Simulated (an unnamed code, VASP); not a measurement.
## Ta2O5: VASP beside the unnamed code

Wanted: the spread between two codes on one cell, functional and k mesh. The cell is taken from a series of runs on this material, whose earlier steps may have relaxed, scaled, displaced or heated it; both programs get it as it stands.

Program: the unnamed code. Level of theory: plane waves, with VASP 6.6.1 beside it; PBE. Results are calculated unless marked as measured.

### 1. The structure

Symmetry: Pmmm, No. 47, orthorhombic system. Conventional cell: a = 3.677 Å, b = 3.897 Å, c = 6.217 Å, α = 90.00°, β = 90.00°, γ = 90.00°. Nearest to Ta lie 6 O at 1.95 to 2.16 Å. Nearest to Ta lie 6 O at 1.84 to 1.98 Å. Nearest to O lie 3 Ta at 1.98 to 2.16 Å. O has 2 Ta at 1.95 Å nearest. Nearest to O lie 2 Ta at 1.84 Å. O has 2 Ta at 1.95 Å nearest. Farther neighbours and most contacts between anions are not listed.

Structure file:

```cif
data_structure
_symmetry_space_group_name_H-M 'P 1'
_symmetry_Int_Tables_number 1
_cell_length_a 3.6770
_cell_length_b 3.8970
_cell_length_c 6.2170
_cell_angle_alpha 90.000
_cell_angle_beta 90.000
_cell_angle_gamma 90.000
_cell_volume 89.09
loop_
_atom_site_label
_atom_site_type_symbol
_atom_site_fract_x
_atom_site_fract_y
_atom_site_fract_z
_atom_site_occupancy
Ta1 Ta 0.50000 0.00000 0.50000 1
Ta2 Ta 0.00000 0.00000 0.00000 1
O3 O 0.00000 0.00000 0.31900 1
O4 O 0.00000 0.00000 0.68100 1
O5 O 0.50000 0.50000 0.50000 1
O6 O 0.50000 0.00000 0.00000 1
O7 O 0.00000 0.50000 0.00000 1
```

### 2. The unnamed code: G0W0 gap, PBE

The unnamed code runs on its default PAW (the set named soft_2) files.

Quasiparticle shifts depend on high empty states and on the cores, so they are the hardest test of two PAW sets.

input.yaml reads:

```yaml
crystal:
  lattice:
    - [3.677, 0.0, 0.0]
    - [0.0, 3.897, 0.0]
    - [0.0, 0.0, 6.217]
  atoms:
    - { symbol: Ta, position: [0.5, 0.0, 0.5] }
    - { symbol: Ta, position: [0.0, 0.0, 0.0] }
    - { symbol: O, position: [0.0, 0.0, 0.319] }
    - { symbol: O, position: [0.0, 0.0, 0.681] }
    - { symbol: O, position: [0.5, 0.5, 0.5] }
    - { symbol: O, position: [0.5, 0.0, 0.0] }
    - { symbol: O, position: [0.0, 0.5, 0.0] }
kpoints:
  mp_grid: { grid: [4, 4, 4] }
hamiltonian:
  xc: pbe
scf:
  occupations: { method: fixed }
gw:
  n_empty_bands: 572
  ecut_chi: 200.0
  qp_bands: [v2, c2]
  qp_kpoints: band_edges
  screening: { model: contour_deformation }
```

Command:

```bash
> dft run input.yaml --threads 3 --pin off --max-ram 64512MiB --backend cuda --devices 1 --max-vram 24GiB --events-out ev --progress --plain --runs-dir out
```

Numbers of over 12 decimals in the logs are rounded to 6 here.

Log:

```text
GPUs: using 1 of 1 available (devices: 1).
Engine: dft, x86_64-unknown-linux-gnu
Pseudopotentials: kind: paw
Pseudopotential: Ta, paw, valence charge 13, recommended cutoff 420 eV (normal), Ta.paw
Pseudopotential: O, paw, valence charge 6, recommended cutoff 420 eV (normal), O.paw
Functional definition: PBE
  parameter kappa = 0.804
  parameter beta = 0.066725
  exchange = pbe_x(kappa = kappa, mu = beta*pi^2/3)
  correlation = pbe_c(beta = beta)
device memory: the entry about to start is reckoned to put 1.2 GiB on a device that reports 57.2 GiB free (of which the cap on the GPU budget leaves the run 24.0 GiB)
GPU FFT provider: cuFFT
GPU libraries: cuBLAS 13.8.2, cuFFT 12.4.0, cuSOLVER 12.3.4
Crystal: 7 atoms, lattice volume = 89.085 Å³
Basis set: ecut = 420 eV, 1749 PW (Γ)
Bands: 35, of which v1, the nominal top of the filled ones, is band 28 counted from 1 (27 counted from 0)
Symmetry: 8 space group operations
Space group: Pmmm (ITA 47), of the structure as read, at distance tolerance 4.5e-5 Å
k-points: 27 of 64
Non-local potential: Ta, projectors of the file, l = 0: 3, l = 1: 2, l = 2: 2, l = 3: 1
Non-local potential: O, projectors of the file, l = 0: 2, l = 1: 2, l = 2: 1
PAW form: soft (Blöchl's): semilocal exchange-correlation on the pseudo side does not see the compensation charge
PAW one-centre angular grid: Ta, 590 points (default); XC on 64 Gauss nodes
PAW one-centre angular grid: O, 110 points (default); XC on 64 Gauss nodes
Initial density: superposition of atomic densities (neutral atoms: chi_scale 0, normalization atom), corrected by the library's trained network
Initial wavefunctions: pseudopotential atomic-orbital guess
GPU buffer pool allocated for 30375 grid points (all kernels)
GPU transforms: local potential and band sums: pruned to the plane-wave sphere, on 25×27×45
Functional: x = pbe(κ = 0.804, μ = 0.219515), c = pbe(β = 0.066725)
SCF iter   1: F=—  HF=-22706.716615 eV  |F-HF|=—  |Δ(HF+E_count)|=         —  Δρ=8.38e-3  dr2=7.73e-2  ethr=1.77e-3  ⟨swp⟩=4.6  Hψ=3578  notcnv=0  defer=124
preconditioner: auto → Resta (q_TF=auto, 2.525 Å⁻¹)  ε∞=6.2  [insulator: Δε(μ)=0.537 eV  Ē_g=10.895 eV  n_scr=20 (ndim 8)  ℏωp=24.9 eV  f_vac=0.093  ε∞_Penn≈6.2]
SCF iter   2: F=—  HF=-22706.702765 eV  |F-HF|=—  |Δ(HF+E_count)|=   1.38e-2  Δρ=4.17e-3  dr2=1.34e-2  ethr=1.38e-4  ⟨swp⟩=2.1  Hψ=1513  notcnv=0  defer=135
SCF iter   3: F=—  HF=-22706.701057 eV  |F-HF|=—  |Δ(HF+E_count)|=   1.71e-3  Δρ=2.06e-3  dr2=4.78e-3  ethr=2.39e-5  ⟨swp⟩=2.0  Hψ=1302  notcnv=0  defer=135
SCF iter   4: F=—  HF=-22706.700506 eV  |F-HF|=—  |Δ(HF+E_count)|=   5.51e-4  Δρ=4.84e-4  dr2=2.55e-4  ethr=8.54e-6  ⟨swp⟩=2.9  Hψ=1333  notcnv=0  defer=135
SCF iter   5: F=—  HF=-22706.700562 eV  |F-HF|=—  |Δ(HF+E_count)|=   5.54e-5  Δρ=4.37e-4  dr2=1.44e-4  ethr=4.56e-7  ⟨swp⟩=2.0  Hψ=1587  notcnv=0  defer=124
SCF iter   6: F=—  HF=-22706.700546 eV  |F-HF|=—  |Δ(HF+E_count)|=   1.61e-5  Δρ=9.45e-5  dr2=7.30e-6  ethr=2.56e-7  ⟨swp⟩=2.0  Hψ=1343  notcnv=0  defer=81
SCF iter   7: F=—  HF=-22706.700552 eV  |F-HF|=—  |Δ(HF+E_count)|=   6.74e-6  Δρ=7.16e-5  dr2=3.80e-6  ethr=1.30e-8  ⟨swp⟩=2.0  Hψ=1445  notcnv=0  defer=81
SCF iter   8: F=—  HF=-22706.700552 eV  |F-HF|=—  |Δ(HF+E_count)|=   3.32e-7  Δρ=1.43e-5  dr2=1.56e-7  ethr=6.78e-9  ⟨swp⟩=2.0  Hψ=1352  notcnv=0  defer=81
SCF iter   9: F=-22706.700552 eV  HF=-22706.700552 eV  |F-HF|=1.69e-8  |Δ(HF+E_count)|=   2.07e-7  Δρ=3.67e-6  dr2=1.42e-8  ethr=1.79e-10  ⟨swp⟩=8.7  Hψ=2802  notcnv=0
SCF 1 converged in 9 iterations: F = -22706.700552 eV  dr2 = 1.42e-8
  greatest PAW one-centre occupation: 0.999 electrons in one spin orbital (limit 2), on the Ta atom at site 1 (counted from 0), in its partial waves of l = 0
device memory: the entry about to start is reckoned to put 1.2 GiB (of the 1.3 GiB reckoned in all, the device holds 0.1 GiB already) on a device that reports 57.1 GiB free (of which the cap on the GPU budget leaves the run 23.9 GiB)
NSCF: frozen V_eff on 27 k-points, pencils in batches of 32, up to order 140
the band table was solved once the SCF had ended and its energy, with any forces and stress, was formed, with the checks that follow a solve (3833 applications of the Hamiltonian). They found nothing against the state; the energy, forces and stress were not computed again (output.eigenvalues in the input reference)
device memory: the entry about to start is reckoned to put 4.9 GiB on a device that reports 57.2 GiB free (of which the cap on the GPU budget leaves the run 24.0 GiB)
NSCF: frozen V_eff on 27 k-points
G₀W₀ screening: q 1/27
[... further progress lines ...]
SCF converged after 9 iterations
Free energy (F): -22706.700552 eV
Harris-Foulkes:  -22706.700552 eV  (|F-HF|=1.69e-8)
Internal energy: -22706.700552 eV  (E = F + TS)
E sigma→0 (E₀):  -22706.700552 eV
Fermi energy:    9.269256 eV
--- Per-component energies (eV) ---
  E_band       = -474.509120
  E_kinetic    = 1603.663600
  E_local      = -3738.937922  (includes V_loc(G=0)·N_el)
  E_nonlocal   = 268.499908
  E_hartree    = 1336.486660
  E_xc         = -803.196276
  E_vxc        = -875.089871  (∫ρ·V_xc dr)
  E_paw        = -17584.759772  (= ΣΔE_a)
  E_vpaw       = -405.633645  (= ΣTr[D̂ρ^β])
  E_aug_tail   = 0.012638  (compensation charges beyond the density's cutoff)
  E_ewald      = -3788.469389
  E_smearing   = -0.000000  (= −TS)
  E_closure    = -0.000000  (closes the sum)
  Σ components = -22706.700552   (vs F -22706.700552, Δ=0.00e0)
--- Band table (eV; the first three rows and the last of 27) ---
  k-point 0: bands = [... 24 lower, 7.6733, 8.3569, 8.4412, 8.6319, 9.6019, 10.0209, 10.3781, 11.4622, ... 3 higher]
  k-point 1: bands = [... 24 lower, 7.2615, 8.1055, 8.4277, 8.6300, 10.0288, 10.0476, 10.5153, 11.6566, ... 3 higher]
  k-point 2: bands = [... 24 lower, 7.2158, 8.0109, 8.4155, 8.6278, 10.0368, 10.4916, 10.6709, 11.6430, ... 3 higher]
  k-point 26: bands = [... 24 lower, 6.0450, 6.6850, 8.3409, 9.2693, 10.1590, 12.4002, 12.5805, 13.3917, ... 3 higher]
--- G₀W₀: contour deformation, 9 samples at zero and on the imaginary axis and 1 off it, 64 q-points, 572 empty bands' worth ---
  eigenvalues of the whole cell's RPA ε∞ on this k-mesh (on a slab, of 1 + 4πα/V) = 5.5410, 6.7940, 9.7657; static W/v taken at q = 0 is 0.123380
  gw.qp_kpoints: band_edges: 13 of 27 stored k-points solved, in 1 pass; an edge of the gap read off the rows below is read off those points alone
    valence top: of the k-points left out ik 17 came nearest to being solved in a further pass, in band 28 (counted from 1, as in the quasiparticle table): it holds the edge there only if its correction is more favourable than any solved in that band by at least 0.535 eV; those differ by 0.210 eV
    conduction bottom: of the k-points left out ik 1 came nearest to being solved in a further pass, in band 30 (counted from 1, as in the quasiparticle table): it holds the edge there only if its correction is more favourable than any solved in that band by at least 0.614 eV; those differ by 0.217 eV
    ik  band        ε_KS         Σx   Σc(E_QP)       V_xc       Z   E_QP_lin       E_QP  E_QP is
     0    27      8.4412   -27.8673     4.5351   -22.6407  0.7204     7.7399     7.7498  root
     0    28      8.6319   -26.2729     4.7343   -20.9385  0.6901     8.0201     8.0319  root
     0    29      9.6019   -11.3188    -5.2785   -16.9943  0.7471     9.9744     9.9991  root
     0    30     10.0209   -13.4450    -4.9512   -18.8506  0.7579    10.4642    10.4753  root
     3    27      7.8384   -27.0181     4.3892   -22.0787  0.7151     7.2938     7.2882  root
     3    28      8.2610   -25.3774     4.3895   -20.4372  0.6928     7.7148     7.7103  root
     3    29      9.7441   -11.3356    -5.3703   -17.1070  0.7427    10.1232    10.1452  root
     3    30     11.4893   -13.4474    -5.1623   -19.1851  0.7710    12.0594    12.0647  root
     6    27      7.8749   -27.3396     4.3574   -22.4334  0.7212     7.3314     7.3261  root
     6    28      8.4526   -25.9176     4.5789   -20.8214  0.6965     7.9361     7.9354  root
     6    29      9.8392   -11.3528    -5.4907   -17.2529  0.7378    10.2302    10.2487  root
     6    30     11.5168   -13.4791    -5.1821   -19.2421  0.7704    12.0914    12.0977  root
     9    27      8.1567   -27.7492     4.4997   -22.5274  0.7175     7.4172     7.4345  root
     9    28      8.3013   -25.3348     4.3780   -20.3805  0.6956     7.7256     7.7250  root
     9    29      9.9385   -12.6893    -5.3560   -18.4728  0.7298    10.3537    10.3661  root
     9    30      9.9549   -13.7186    -4.7698   -18.9172  0.7426    10.3692    10.3837  root
    15    27      8.4291   -25.8176     4.5746   -20.7134  0.6949     7.9010     7.8996  root
    15    28      8.6927   -26.0202     4.7316   -20.7090  0.6856     8.1091     8.1131  root
    15    29     10.0310   -12.4797    -5.5667   -18.4833  0.7282    10.4586    10.4680  root
    15    30     12.7397   -15.3796    -5.7326   -21.6769  0.6864    13.3071    13.3044  root
    18    27      8.0627   -27.8863     4.5873   -22.5562  0.7179     7.2982     7.3199  root
    18    28      8.1184   -24.6056     4.4201   -19.5773  0.6821     7.5143     7.5101  root
    18    29      9.4590   -12.9108    -4.7979   -18.1118  0.7542     9.8394     9.8621  root
    18    30      9.5801   -12.2854    -5.4900   -18.2121  0.7384    10.0053    10.0169  root
[...]
25    27      8.3718   -25.8770     4.5818   -20.7749  0.6940     7.8525     7.8515  root
    25    28      9.2690   -26.5029     4.6997   -21.2524  0.6990     8.7152     8.7181  root
    25    29      9.9029   -12.5744    -5.7141   -18.7456  0.7264    10.3516    10.3599  root
    25    30     12.4825   -16.0663    -5.1767   -21.8835  0.7363    13.1243    13.1230  root
    26    27      8.3409   -25.9969     4.5954   -20.8945  0.6944     7.8362     7.8340  root
    26    28      9.2693   -26.5051     4.7011   -21.2532  0.6989     8.7155     8.7184  root
    26    29     10.1590   -12.8318    -5.8685   -19.1649  0.7154    10.6176    10.6235  root
    26    30     12.4002   -15.9862    -5.2558   -21.8876  0.7371    13.0461    13.0457  root
```

The job ended after 34 s (1 × NVIDIA H100 80GB HBM3 (shared by up to 3 runs) with 3 threads of AMD EPYC 7R13 (Zen 3), shared host).

Reading the cycles: dr2 is the Hartree energy of the density residual (eV), the measure of convergence; HF is the Harris–Foulkes estimate of the energy, which meets the free energy F at convergence.

(Part 1 of 2 ends here.)

[Lines on the potential files, build, host, timing and source positions are cut from VASP's logs without a mark.]

[Logs are printed without paths, hosts, clocks, repeated set-up lines and the standing remarks that a program may print on its own settings, such as how far it seeks lower states.]

[Hosts, paths, dates, database ids (printed as entryN), source tags and the programs' standing remarks are cut or masked in the printed files.]

[VASP runs that did not converge can be left out without a line of their own.]
